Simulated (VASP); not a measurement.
# ScBC (P6_3/mmc) in VASP: single point with r2SCAN

Aim: the single point of ScBC with r2SCAN.

Everything below comes from runs of VASP 6.6.1. Logs are shortened: lines on timing, memory, paths and dates and some standing lists are left out, and cuts for length are marked.

### Step 1. The cell of the first run

The structure is hexagonal, space group P6_3/mmc (No. 194). Conventional cell: a = 2.916 Å, b = 2.916 Å, c = 7.316 Å, α = 90.00°, β = 90.00°, γ = 120.00°. Sc (site symmetry -3m) has 6 C at 2.49 Å and 6 B at 2.49 Å and 6 Sc at 2.92 Å within 3.3 Å. B (site symmetry -6m2) has 3 C at 1.68 Å within 2.2 Å. C (site symmetry -6m2) has 3 B at 1.68 Å within 2.2 Å.

### Step 2. Single point, r2SCAN

Contents of POSCAR:

```
ScBC
1.0
    2.9161490000      0.0000000000      0.0000000000
   -1.4580750000      2.5254590000      0.0000000000
    0.0000000000      0.0000000000      7.3161140000
Sc B C
2 2 2
Direct
    0.0000000000      0.0000000000      0.0000000000
    0.0000000000      0.0000000000      0.5000000000
    0.6666666667      0.3333333333      0.2500000000
    0.3333333333      0.6666666667      0.7500000000
    0.6666666667      0.3333333333      0.7500000000
    0.3333333333      0.6666666667      0.2500000000
```

Contents of INCAR.step1:

```
SYSTEM = ScBC
PREC = Accurate
ENCUT = 520
ISMEAR = 1
SIGMA = 0.1
LREAL = .False.
LASPH = .True.
NELM = 80
NBANDS = 27
GGA = PE
ALGO = Normal
EDIFF = 1E-4
LWAVE = .True.
LCHARG = .False.
```

Contents of INCAR.step2:

```
SYSTEM = ScBC
PREC = Accurate
ENCUT = 520
EDIFF = 1E-7
ISMEAR = 1
SIGMA = 0.1
LREAL = .False.
LASPH = .True.
NELM = 80
ALGO = Normal
ISIF = 2
LWAVE = .False.
LCHARG = .False.
METAGGA = R2SCAN
LMIXTAU = .True.
NBANDS = 27
ISTART = 1
```

Contents of KPOINTS:

```
regular mesh
0
Gamma
  9 9 3
  0 0 0
```

Potentials or basis: VASP PAW PBE potentials, release 64 (Sc_sv, B, C).

Command:

```
$ cat potpaw_PBE.64/Sc_sv/POTCAR potpaw_PBE.64/B/POTCAR potpaw_PBE.64/C/POTCAR > POTCAR
$ cp INCAR.step1 INCAR
$ mpirun -np 1 vasp_std > vasp.out
$ cp INCAR.step2 INCAR
$ mpirun -np 1 vasp_std > vasp.out
```

OUTCAR:

```text
SYSTEM = ScBC
   PREC = Accurate
   ENCUT = 520
   EDIFF = 1E-7
   ISMEAR = 1
   LREAL = .False.
   LASPH = .True.
   NELM = 80
   ISIF = 2
   METAGGA = R2SCAN
   ISTART = 1

 ion  position               nearest neighbor table
   1  0.000  0.000  0.000-   3 2.49   5 2.49   4 2.49   6 2.49   3 2.49   5 2.49   4 2.49   6 2.49
                             3 2.49   4 2.49   5 2.49   6 2.49
   2  0.000  0.000  0.500-   3 2.49   5 2.49   4 2.49   6 2.49   3 2.49   5 2.49   4 2.49   6 2.49
                             3 2.49   4 2.49   5 2.49   6 2.49
   3  0.667  0.333  0.250-   6 1.68   6 1.68   6 1.68   1 2.49   2 2.49   1 2.49   2 2.49   1 2.49
                             2 2.49
   4  0.333  0.667  0.750-   5 1.68   5 1.68   5 1.68   2 2.49   1 2.49   2 2.49   1 2.49   1 2.49
                             2 2.49
   5  0.667  0.333  0.750-   4 1.68   4 1.68   4 1.68   1 2.49   2 2.49   1 2.49   2 2.49   1 2.49
                             2 2.49
   6  0.333  0.667  0.250-   3 1.68   3 1.68   3 1.68   2 2.49   1 2.49   2 2.49   1 2.49   1 2.49
                             2 2.49

  LATTYP: Found a hexagonal cell.
 ALAT       =     2.9161490000
 C/A-ratio  =     2.5088272238

  Lattice vectors:

 A1 = (   2.9161490000,   0.0000000000,   0.0000000000)
 A2 = (  -1.4580750000,   2.5254590000,   0.0000000000)
 A3 = (   0.0000000000,   0.0000000000,   7.3161140000)

Analysis of symmetry for initial positions (statically):
=====================================================================
 Subroutine PRICEL returns:
 Original cell was already a primitive cell.

 Routine SETGRP: Setting up the symmetry group for a
 hexagonal supercell.

 Subroutine GETGRP returns: Found 24 space group operations
 (whereof 12 operations were pure point group operations)
 out of a pool of 24 trial point group operations.

The static configuration has the point symmetry D_3d.
 The point group associated with its full space group is D_6h.

Analysis of symmetry for dynamics (positions and initial velocities):
=====================================================================
 Subroutine PRICEL returns:
 Original cell was already a primitive cell.

 Routine SETGRP: Setting up the symmetry group for a
 hexagonal supercell.

 Subroutine GETGRP returns: Found 24 space group operations
 (whereof 12 operations were pure point group operations)
 out of a pool of 24 trial point group operations.

The dynamic configuration has the point symmetry D_3d.
 The point group associated with its full space group is D_6h.

[... 107 lines left out ...]
   EDIFFG = 0.1E-05   stopping-criterion for IOM
   NSW    =      0    number of steps for IOM
   IBRION =     -1    ionic relax: 0-MD 1-quasi-New 2-CG
   NFREE  =      0    steps in history (QN), initial steepest desc. (CG)
   ISIF   =      2    stress and relaxation
   ISYM   =      2    0-nonsym 1-usesym 2-fastsym
   POTIM  = 0.5000    time-step for ionic-motion
   TEBEG  =    0.0;   TEEND  =   0.0 temperature during run
   PSTRESS=    0.0 pullay stress
   NELECT =      36.0000    total number of electrons
   NUPDOWN=      -1.0000    fix difference up-down
   EMIN   =  10.00;   EMAX   =-10.00  energy-range for DOS
   EFERMI =   0.00;   METHOD = LEGACY
   ISMEAR =     1;   SIGMA  =   0.10  broadening in eV -4-tet -1-fermi 0-gaus
   EFERMI_NEDOS =   21; number of points for ismear=-14 and -15
   IALGO  =     38    algorithm
   IMIX   =      4    mixing-type and parameters
     AMIX     =   0.40;   BMIX     =  1.00
     AMIX_MAG =   1.60;   BMIX_MAG =  1.00
  volume/ion in A,a.u.               =       8.98        60.60
  Fermi-wavevector in a.u.,A,eV,Ry     =   1.431195  2.704567 27.869076  2.048319
  Thomas-Fermi vector in A             =   2.550958
   LORBIT       =      0    0 simple, 1 ext, 2 COOP (PROOUT), +10 PAW based schemes
   METAGGA = R2SCAN    functional components
   LHFCALC =     F    Hartree Fock is set to
   AEXX    =    0.0000 exact exchange contribution
   IVDW    =     0    specifies the selected vdW correction
   LEPSILON=     F    determine dielectric tensor
   LRPA    =     F    only Hartree local field effects (RPA)
 non-spin polarized calculation
 Methfessel and Paxton  Order N= 1 SIGMA  =   0.10
  energy-cutoff  :      520.00
  volume of cell :       53.88
 maximum number of plane-waves:      1491
 NGX is ok and might be reduce to    24
   NGX = 11   NGY = 11   NGZ = 27

 number of electron      36.0000001 magnetization

 Free energy of the ion-electron system (eV)
  ---------------------------------------------------
  ext. energy  EPLUGINS =         0.00000000
  ---------------------------------------------------
  free energy    TOTEN  =       -61.21361137 eV

  energy without entropy =      -61.21290002  energy(sigma->0) =      -61.21337425

 E-fermi :   8.9113     XC(G=0): -13.3872

 val. band max:        8.8603557422   @ k =   0.1111   0.0000   0.3333
 cond. band min:       8.9444966176   @ k =   0.3333   0.1111   0.0000
 fundamental gap:      0.0841408754
 Fermi energy:         8.9112559753

 k-point     1 :       0.0000    0.0000    0.0000
  band No.  band energies     occupation
      1     -42.4744      2.00000
      2     -42.4652      2.00000
      3     -20.6227      2.00000
      4     -20.3902      2.00000
      5     -19.6944      2.00000
      6     -19.6943      2.00000
[... 709 lines left out ...]
     26      14.4961      0.00000
     27      15.5312      0.00000

------------------------ aborting loop because EDIFF is reached ----------------------------------------

  FORCE on cell =-STRESS in cart. coord.  units (eV):
  Direction    XX          YY          ZZ          XY          YZ          ZX
  --------------------------------------------------------------------------------------
  -------------------------------------------------------------------------------------
  Total       -0.1407484     -0.1407484      0.2992783      0.0000000      0.0000000      0.0000000
  in kB       -4.1852701     -4.1852697      8.8992884      0.0000008      0.0000000      0.0000000
  external PRESSURE =       0.1762495 kB  Pullay stress =       0.0000000 kB

 VOLUME and BASIS-vectors are now :
 -----------------------------------------------------------------------------
  energy-cutoff  :      520.00
  volume of cell :       53.88
      direct lattice vectors                 reciprocal lattice vectors
     2.916149000  0.000000000  0.000000000     0.342918006  0.197983880  0.000000000
    -1.458075000  2.525459000  0.000000000     0.000000000  0.395967624  0.000000000
     0.000000000  0.000000000  7.316114000     0.000000000  0.000000000  0.136684584

 POSITION                                       TOTAL-FORCE (eV/Angst)
 -----------------------------------------------------------------------------------
      0.00000      0.00000      0.00000         0.000000     -0.000000      0.000000
      0.00000      0.00000      3.65806         0.000000     -0.000000      0.000000
      1.45807      0.84182      1.82903         0.000000      0.000000      0.000000
     -0.00000      1.68364      5.48709        -0.000000     -0.000000      0.000000
      1.45807      0.84182      5.48709         0.000000      0.000000     -0.000000
     -0.00000      1.68364      1.82903         0.000000     -0.000000     -0.000000
 -----------------------------------------------------------------------------------
    total drift:                               -0.000000      0.000000      0.000000

  FREE ENERGIE OF THE ION-ELECTRON SYSTEM (eV)
  ---------------------------------------------------
  free  energy   TOTEN  =       -61.2136113678 eV

  energy  without entropy=      -61.2129000234  energy(sigma->0) =      -61.21337425
```

OUTCAR.step1:

```text
SYSTEM = ScBC
   PREC = Accurate
   ENCUT = 520
   ISMEAR = 1
   LREAL = .False.
   LASPH = .True.
   NELM = 80
[... 962 lines left out ...]
     -0.00000      1.68364      5.48709         0.000000     -0.000000     -0.000000
      1.45807      0.84182      5.48709        -0.000000      0.000000     -0.000000
     -0.00000      1.68364      1.82903         0.000000     -0.000000      0.000000
 -----------------------------------------------------------------------------------
    total drift:                               -0.000000      0.000000      0.000000

  FREE ENERGIE OF THE ION-ELECTRON SYSTEM (eV)
  ---------------------------------------------------
  free  energy   TOTEN  =       -47.9278009233 eV

  energy  without entropy=      -47.9287383480  energy(sigma->0) =      -47.92811340
```

It took 76 s on 1 thread of Intel Xeon 6975P-C (Granite Rapids), shared host; peak memory 0.19 GiB.

What came out:

* Free energy: -61.2136 eV
* Pressure: 0.0 GPa
* Band gap on the k mesh: zero (band 18 reaches 9.54 eV, above the bottom of band 19 at 8.44 eV)

Levels at points of the mesh, in eV from the Fermi level:
```
           k point  band 14  band 15  band 16  band 17  band 18  band 19  band 20  band 21  band 22  band 23
(0.00, 0.00, 0.00)    -3.82    -3.26    -3.26    -2.42     0.48     1.37     1.37     1.58     1.58     3.03
```

Caveat: the PAW data sets were made with another functional, which shifts forces and pressure a little.
